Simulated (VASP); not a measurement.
# Ba2SrIrO5 (a cell with a defect) in VASP: further runs

Runs on Ba2SrIrO5 (a cell with a defect). Level: PBE. Tasks: single point.

Everything below comes from runs of VASP 6.6.1. Logs are shortened: lines on timing, memory, paths and dates and some standing lists are left out, and cuts for length are marked.

## Step 1: The structure

The cell holds a defect, 9 atoms: a = 5.975 Å, b = 5.975 Å, c = 5.975 Å, α = 60.48°, β = 60.48°, γ = 60.48°.

## Step 2: Single point, PBE

Input file INCAR:

```
SYSTEM = Ba2SrIrO5
ALGO = Normal ; EDIFF = 1E-6
ENCUT = 520 ; GGA = PE
ISIF = 2 ; ISMEAR = 0
LASPH = .TRUE. ; LCHARG = .TRUE.
LELF = .TRUE. ; LREAL = .FALSE.
LVHAR = .TRUE. ; LWAVE = .FALSE.
NBANDS = 44 ; NELM = 100
PREC = Accurate ; SIGMA = 0.1
```

Input file KPOINTS:

```
k-points
0
G
  3 3 3
  0 0 0
```

Input file POSCAR:

```
Ba2SrIrO5
1.0
    5.9749094600      0.0000003700      0.0000002600
    2.9439990600      5.1992703900      0.0000003900
    2.9439990600      1.7162018400      4.9078573600
Ir O Ba Sr
1 5 2 1
Direct
    0.4945079483      0.5057512641      0.5335370371
    0.7510346530      0.7154731431      0.3078597064
    0.1879666352      0.8288951460      0.6144271128
    0.7105718103      0.2703794751      0.7590317804
    0.2360236102      0.2952386898      0.7786625697
    0.3540626164      0.6596823936      0.2256405534
    0.2657038340      0.2553260089      0.2406913536
    0.7610699727      0.7282045238      0.7567201419
    0.0355059012     -0.0326789793     -0.0069013816
```

Potentials or basis: VASP PAW PBE potentials, release 64 (Ir, O, Ba_sv, Sr_sv).

Command:

```bash
$ cat potpaw_PBE.64/Ir/POTCAR potpaw_PBE.64/O/POTCAR potpaw_PBE.64/Ba_sv/POTCAR potpaw_PBE.64/Sr_sv/POTCAR > POTCAR
$ mpirun -np 1 vasp_std > vasp.out
```

OUTCAR:

```text
SYSTEM = Ba2SrIrO5
   EDIFF = 1E-6
   ENCUT = 520
   GGA = PE
   ISIF = 2
   ISMEAR = 0
   LASPH = .TRUE.
   LREAL = .FALSE.
   NELM = 100
   PREC = Accurate

 ion  position               nearest neighbor table
   1  0.495  0.506  0.534-   4 1.88   3 1.97   2 1.98   5 2.00   6 2.01   8 3.47   7 3.47   8 3.61
                             7 3.69   7 3.76   7 3.79   8 3.82   8 3.82   9 3.91   9 4.24   9 4.25
   2  0.751  0.715  0.308-   1 1.98   9 2.30   8 2.75   7 2.95   7 3.10   8 3.23
   3  0.188  0.829  0.614-   1 1.97   9 2.39   7 2.50   8 2.54
   4  0.711  0.270  0.759-   1 1.88   9 2.39   7 2.79   8 2.89   8 3.11   7 3.23
   5  0.236  0.295  0.779-   1 2.00   9 2.29   7 2.74   8 2.75   7 3.25   8 3.30
   6  0.354  0.660  0.226-   1 2.01   9 2.36   8 2.66   7 2.67
   7  0.266  0.255  0.241-   3 2.50   6 2.67   5 2.74   4 2.79   2 2.95   2 3.10   4 3.23   5 3.25
                             1 3.47   9 3.49   1 3.69   9 3.70   9 3.73   1 3.76   9 3.78   1 3.79
   8  0.761  0.728  0.757-   3 2.54   6 2.66   5 2.75   2 2.75   4 2.89   4 3.11   2 3.23   5 3.30
                             1 3.47   9 3.56   1 3.61   9 3.65   9 3.74   9 3.75   1 3.82   1 3.82
   9  0.036  0.967  0.993-   5 2.29   2 2.30   6 2.36   3 2.39   4 2.39   7 3.49   8 3.56   8 3.65
                             7 3.70   7 3.73   8 3.74   8 3.75   7 3.78   1 3.91   1 4.24   1 4.25

  LATTYP: Found a trigonal (rhomboedric) cell.
 ALAT       =     5.9749094600
 COS(alpha) =     0.4927270282

  Lattice vectors:

 A1 = (   5.9749094600,   0.0000003700,   0.0000002600)
 A2 = (   2.9439990600,   5.1992703900,   0.0000003900)
 A3 = (   2.9439990600,   1.7162018400,   4.9078573600)

Analysis of symmetry for initial positions (statically):
=====================================================================
 Subroutine PRICEL returns:
 Original cell was already a primitive cell.

 Routine SETGRP: Setting up the symmetry group for a
 trigonal (rhombohedral) supercell.

 Subroutine GETGRP returns: Found  1 space group operations
 (whereof  1 operations were pure point group operations)
 out of a pool of 12 trial point group operations.

The static configuration has the point symmetry C_1 .

Analysis of symmetry for dynamics (positions and initial velocities):
=====================================================================
 Subroutine PRICEL returns:
 Original cell was already a primitive cell.

 Routine SETGRP: Setting up the symmetry group for a
 trigonal (rhombohedral) supercell.

 Subroutine GETGRP returns: Found  1 space group operations
 (whereof  1 operations were pure point group operations)
 out of a pool of 12 trial point group operations.

The dynamic configuration has the point symmetry C_1 .

 Subroutine INISYM returns: Found  1 space group operations
 (whereof  1 operations are pure point group operations),
 and found     1 'primitive' translations

----------------------------------------------------------------------------------------

                                     Primitive cell

  volume of cell :     152.4634

  direct lattice vectors                    reciprocal lattice vectors
     5.974909460  0.000000370  0.000000260     0.167366562 -0.094768484 -0.067256468
     2.943999060  5.199270390  0.000000390    -0.000000009  0.192334689 -0.067256462
     2.943999060  1.716201840  4.907857360    -0.000000009 -0.000000010  0.203754912

  length of vectors
     5.974909460  5.974909460  5.974909463     0.203754912  0.203754912  0.203754912

  position of ions in fractional coordinates (direct lattice)
     0.494507948  0.505751264  0.533537037
     0.751034653  0.715473143  0.307859706
     0.187966635  0.828895146  0.614427113
     0.710571810  0.270379475  0.759031780
     0.236023610  0.295238690  0.778662570
     0.354062616  0.659682394  0.225640553
     0.265703834  0.255326009  0.240691354
     0.761069973  0.728204524  0.756720142
     0.035505901  0.967321021  0.993098618

  ion indices of the primitive-cell ions
   primitive index   ion index
                 1           1
                 2           2
                 3           3
                 4           4
                 5           5
                 6           6
                 7           7
                 8           8
                 9           9

----------------------------------------------------------------------------------------

 KPOINTS: k-points

Automatic generation of k-mesh.
 Grid dimensions read from file:
 generate k-points for:    3    3    3

 Generating k-lattice:

  Cartesian coordinates                     Fractional coordinates (reciprocal lattice)
     0.055788854 -0.031589495 -0.022418823     0.333333333  0.000000000  0.000000000
    -0.000000003  0.064111563 -0.022418821    -0.000000000  0.333333333  0.000000000
    -0.000000003 -0.000000003  0.067918304     0.000000000 -0.000000000  0.333333333

  Length of vectors
     0.067918304  0.067918304  0.067918304

  Shift w.r.t. Gamma in fractional coordinates (k-lattice)
     0.000000000  0.000000000  0.000000000

 Subroutine IBZKPT returns following result:
 ===========================================

 Found     14 irreducible k-points:

 Following reciprocal coordinates:
            Coordinates               Weight
  0.000000  0.000000  0.000000      1.000000
  0.333333  0.000000  0.000000      2.000000
 -0.000000  0.333333 -0.000000      2.000000
  0.000000  0.000000  0.333333      2.000000
  0.333333  0.333333 -0.000000      2.000000
 -0.333333 -0.000000 -0.333333      2.000000
  0.000000  0.333333  0.333333      2.000000
 -0.333333  0.333333 -0.000000      2.000000
  0.333333  0.000000 -0.333333      2.000000
  0.000000 -0.333333  0.333333      2.000000
  0.333333  0.333333  0.333333      2.000000
 -0.333333  0.333333  0.333333      2.000000
  0.333333 -0.333333  0.333333      2.000000
  0.333333  0.333333 -0.333333      2.000000
   k-points           NKPTS =     14   k-points in BZ     NKDIM =     14   number of bands    NBANDS=     44
   number of dos      NEDOS =    301   number of ions     NIONS =      9
   total plane-waves  NPLWV = 110592
   dimension x,y,z NGX =    48 NGY =   48 NGZ =   48
   dimension x,y,z NGXF=    96 NGYF=   96 NGZF=   96
   ions per type =               1   5   2   1
   NGX,Y,Z   is equivalent  to a cutoff of  13.36, 13.36, 13.36 a.u.
   NGXF,Y,Z  is equivalent  to a cutoff of  26.71, 26.71, 26.71 a.u.
 SYSTEM =  Ba2SrIrO5
   PREC   = accura    normal or accurate (medium, high low for compatibility)
   ISTART =      0    job   : 0-new  1-cont  2-samecut
   ICHARG =      2    charge: 1-file 2-atom 10-const
   ISPIN  =      1    spin polarized calculation?
   LNONCOLLINEAR =      F non collinear calculations
   LSORBIT =      F    spin-orbit coupling
   LASPH  =      T    aspherical Exc in radial PAW
   ENCUT  =  520.0 eV  38.22 Ry    6.18 a.u.  11.11 11.11 11.11*2*pi/ulx,y,z
   NELM   =    100;   NELMIN=  2; NELMDL= -5     # of ELM steps
   EDIFF  = 0.1E-05   stopping-criterion for ELM
   LREAL  =      F    real-space projection
   EDIFFG = 0.1E-04   stopping-criterion for IOM
   NSW    =      0    number of steps for IOM
   IBRION =     -1    ionic relax: 0-MD 1-quasi-New 2-CG
   NFREE  =      0    steps in history (QN), initial steepest desc. (CG)
   ISIF   =      2    stress and relaxation
   ISYM   =      2    0-nonsym 1-usesym 2-fastsym
   POTIM  = 0.5000    time-step for ionic-motion
   TEBEG  =    0.0;   TEEND  =   0.0 temperature during run
   PSTRESS=    0.0 pullay stress
   NELECT =      69.0000    total number of electrons
   NUPDOWN=      -1.0000    fix difference up-down
   EMIN   =  10.00;   EMAX   =-10.00  energy-range for DOS
   EFERMI =   0.00;   METHOD = LEGACY
   ISMEAR =     0;   SIGMA  =   0.10  broadening in eV -4-tet -1-fermi 0-gaus
   EFERMI_NEDOS =   21; number of points for ismear=-14 and -15
   IALGO  =     38    algorithm
   IMIX   =      4    mixing-type and parameters
     AMIX     =   0.40;   BMIX     =  1.00
     AMIX_MAG =   1.60;   BMIX_MAG =  1.00
  volume/ion in A,a.u.               =      16.94       114.32
  Fermi-wavevector in a.u.,A,eV,Ry     =   1.256906  2.375207 21.494642  1.579812
  Thomas-Fermi vector in A             =   2.390591
   LORBIT       =      0    0 simple, 1 ext, 2 COOP (PROOUT), +10 PAW based schemes
   GGA     = PE    functional components
   LHFCALC =     F    Hartree Fock is set to
   AEXX    =    0.0000 exact exchange contribution
   IVDW    =     0    specifies the selected vdW correction
   LEPSILON=     F    determine dielectric tensor
   LRPA    =     F    only Hartree local field effects (RPA)
 non-spin polarized calculation
 Gauss-broadening in eV      SIGMA  =   0.10
  energy-cutoff  :      520.00
  volume of cell :      152.46
 maximum number of plane-waves:      4112
 NGX is ok and might be reduce to    48
   NGX = 23   NGY = 23   NGZ = 23

 number of electron      69.0000002 magnetization

 Free energy of the ion-electron system (eV)
  ---------------------------------------------------
  ext. energy  EPLUGINS =         0.00000000
  ---------------------------------------------------
  free energy    TOTEN  =       -55.95316965 eV

  energy without entropy =      -55.92882982  energy(sigma->0) =      -55.94099974

 E-fermi :   3.7660     XC(G=0): -10.1513

 val. band max:        3.7028763345   @ k =   0.0000   0.0000   0.3333
 cond. band min:       3.7759329632   @ k =   0.3333   0.3333  -0.3333
 fundamental gap:      0.0730566287
 Fermi energy:         3.7660040314

 k-point     1 :       0.0000    0.0000    0.0000
  band No.  band energies     occupation
      1     -29.9739      2.00000
      2     -23.2894      2.00000
      3     -23.1628      2.00000
      4     -15.1339      2.00000
      5     -14.6395      2.00000
      6     -14.4146      2.00000
[... 36 lines left out ...]
     43       8.4403      0.00000
     44       8.9027      0.00000
[... 570 lines left out ...]
      4     -15.3924      2.00000
      5     -14.6841      2.00000
      6     -14.4244      2.00000
[... 36 lines left out ...]
     43       8.8269      0.00000
     44       9.2065      0.00000

------------------------ aborting loop because EDIFF is reached ----------------------------------------

  FORCE on cell =-STRESS in cart. coord.  units (eV):
  Direction    XX          YY          ZZ          XY          YZ          ZX
  --------------------------------------------------------------------------------------
  -------------------------------------------------------------------------------------
  Total        9.9792341      5.5401081      5.8899310      0.2284580     -4.9464761     -2.1373251
  in kB      104.8678018     58.2187924     61.8949417      2.4007745    -51.9805493    -22.4602990
  external PRESSURE =      74.9938453 kB  Pullay stress =       0.0000000 kB

 VOLUME and BASIS-vectors are now :
 -----------------------------------------------------------------------------
  energy-cutoff  :      520.00
  volume of cell :      152.46
      direct lattice vectors                 reciprocal lattice vectors
     5.974909460  0.000000370  0.000000260     0.167366562 -0.094768484 -0.067256468
     2.943999060  5.199270390  0.000000390    -0.000000009  0.192334689 -0.067256462
     2.943999060  1.716201840  4.907857360    -0.000000009 -0.000000010  0.203754912

 POSITION                                       TOTAL-FORCE (eV/Angst)
 -----------------------------------------------------------------------------------
      6.01430      3.54519      2.61852        -0.113061     -0.078205     -0.157035
      7.50005      4.24829      1.51093         0.034455      0.034972     -0.067831
      5.37222      5.36413      3.01552         0.046191      0.051014      0.121214
      7.27619      2.70843      3.72522         0.186645     -0.142767      0.136259
      4.57178      2.87137      3.82157        -0.045677     -0.047605      0.007100
      4.72188      3.81711      1.10741        -0.022809      0.065733      0.014153
      3.04783      1.74058      1.18128        -0.000972      0.061294     -0.042073
      8.91894      5.08482      3.71387        -0.079346      0.061286     -0.013661
      5.98362      6.73372      4.87399        -0.005426     -0.005722      0.001872
 -----------------------------------------------------------------------------------
    total drift:                               -0.000088     -0.000173      0.000219

  FREE ENERGIE OF THE ION-ELECTRON SYSTEM (eV)
  ---------------------------------------------------
  free  energy   TOTEN  =       -55.9531696469 eV

  energy  without entropy=      -55.9288298231  energy(sigma->0) =      -55.94099974
```

Run time: 2.1 min. Hardware: 1 thread of Intel Xeon Platinum 8375C at 2.90GHz (Ice Lake), shared host; peak memory 0.38 GiB.

What came out:

- Free energy: -55.9532 eV
- Pressure: 7.5 GPa
- Largest force: 0.272 eV/Å
- Band gap on the k mesh: none (metal or under the smearing width)

Forces in eV/Å, atoms in the order of the input:
```
Ir  -0.113 -0.078 -0.157
O    0.034  0.035 -0.068
O    0.046  0.051  0.121
O    0.187 -0.143  0.136
O   -0.046 -0.048  0.007
O   -0.023  0.066  0.014
Ba  -0.001  0.061 -0.042
Ba  -0.079  0.061 -0.014
Sr  -0.005 -0.006  0.002
```

Caveat: the k mesh is coarse (spacing up to 0.43 Å⁻¹), so the values aren't converged; an odd number of electrons without spin polarisation forces a metal; a magnetic or distorted state may lie lower. Spin-orbit coupling is left out, which matters for the levels of Ba, Ir.

## Step 3: Single point, PBE

Input file INCAR:

```
SYSTEM = Ba2SrIrO5
  ALGO = Normal
  EDIFF = 1E-6
  ENCUT = 520
  GGA = PE
  ISIF = 2
  ISMEAR = 0
  LASPH = .TRUE.
  LCHARG = .TRUE.
  LELF = .TRUE.
  LREAL = .FALSE.
  LVHAR = .TRUE.
  LWAVE = .FALSE.
  NBANDS = 44
  NELM = 60
  PREC = Accurate
  SIGMA = 0.1
```

KPOINTS is that of step 2.

Input file POSCAR:

```
Ba2SrIrO5
1.0
    5.9749094600      0.0000003700      0.0000002600
    2.9439990600      5.1992703900      0.0000003900
    2.9439990600      1.7162018400      4.9078573600
Ir O Ba Sr
1 5 2 1
Direct
    0.4990989878      0.5021139528      0.5078217421
    0.7410312852      0.7252170728      0.2786467544
    0.2293033627      0.7892079379      0.6632188741
    0.7748526894      0.2181150546      0.6472406349
    0.2486992556      0.2866649914      0.7572373341
    0.2821082447      0.7210830819      0.2557082558
    0.2509267807      0.2475611420      0.2519975108
    0.7652835746      0.7418577438      0.7463094876
    0.0062522712     -0.0044931376     -0.0090006691
```

Potentials or basis: VASP PAW PBE potentials, release 64 (Ir, O, Ba_sv, Sr_sv).

Command:

```bash
$ cat potpaw_PBE.64/Ir/POTCAR potpaw_PBE.64/O/POTCAR potpaw_PBE.64/Ba_sv/POTCAR potpaw_PBE.64/Sr_sv/POTCAR > POTCAR
$ mpirun -np 1 vasp_std > vasp.out
```

It took 2.1 min on 1 thread of Intel Xeon Platinum 8375C at 2.90GHz (Ice Lake), shared host; peak memory 0.38 GiB.

Results (log left out):

```
Free energy            : -55.8983 eV
Pressure               : 6.4 GPa
Largest force          : 0.274 eV/Å
Band gap on the k mesh : none (metal or under the smearing width)
```

Forces in eV/Å, atoms in the order of the input:
```
Ir  -0.040 -0.149 -0.114
O    0.061 -0.002 -0.046
O    0.021  0.154  0.102
O    0.173  0.004  0.212
O   -0.041 -0.030  0.047
O   -0.057 -0.010 -0.089
Ba   0.048  0.049 -0.116
Ba  -0.131 -0.036  0.027
Sr  -0.034  0.020 -0.024
```

Stress tensor (GPa, compression positive):
```
 8.64 -0.01 -2.68
-0.01  6.11 -4.53
-2.68 -4.53  4.36
```

Levels at points of the mesh, in eV from the Fermi level:
```
           k point  band 30  band 31  band 32  band 33  band 34  band 35  band 36  band 37  band 38  band 39
(0.00, 0.00, 0.00)    -1.99    -1.80    -1.60    -0.56    -0.31    -0.14     0.57     2.27     2.83     3.15
```

Caveat: the k mesh is coarse (spacing up to 0.43 Å⁻¹), so the values aren't converged; an odd number of electrons without spin polarisation forces a metal; a magnetic or distorted state may lie lower.

(Continued in part 2 of 2.)
